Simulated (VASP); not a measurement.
Input of a VASP 6.6.1 run:

File INCAR:

```
SYSTEM = Si
  PREC = Accurate
  ENCUT = 520
  EDIFF = 1E-7
  ISMEAR = 0
  SIGMA = 0.03
  LREAL = .FALSE.
  LASPH = .TRUE.
  NELM = 80
  ALGO = Normal
  ISIF = 2
  LWAVE = .FALSE.
  LCHARG = .TRUE.
  GGA = CA
  LELF = .TRUE.
  LVHAR = .TRUE.
  NBANDS = 16
```

The input KPOINTS:

```
regular mesh
0
G
  12 12 6
  0 0 0
```

POSCAR

```
Si
1.0
    4.1271616227      0.0000000000      0.0000000000
   -2.0635808114      3.5742268108      0.0000000000
    0.0000000000      0.0000000000      5.4572882064
Si
4
Direct
    0.3333333333      0.6666666667      0.0630095000
    0.6666666667      0.3333333333      0.5630095000
    0.3333333333      0.6666666667      0.4369905000
    0.6666666667      0.3333333333      0.9369905000
```

Potentials or basis: VASP PAW LDA potentials, release 64 (Si).

Command:

```bash
$ cat potpaw_LDA.64/Si/POTCAR > POTCAR
$ mpirun -np 1 vasp_std > vasp.out
```

Problem. Estimate the largest force.

Solution. 4.457 eV/Å.

Problem. What does it give for the pressure?

Solution. 6.0 GPa.

Problem. What does it give for the band gap on the k mesh?

Solution. Zero (band 8 reaches 6.32 eV, above the bottom of band 9 at 5.29 eV).

Forces in eV/Å, atoms in the order of the input:
```
Si   0.000  0.000 -4.457
Si   0.000  0.000 -4.457
Si   0.000  0.000  4.457
Si   0.000  0.000  4.457
```

Caveat: forces of over 1 eV/Å act on the atoms, so gaps and moduli don't describe the material at rest.

Time and hardware: the LDA single point behind this (4 atoms in its input) took 31 s of wall time on one MPI rank of Intel Xeon 6975P-C (Granite Rapids). The host was shared with other jobs, which can slow a run.
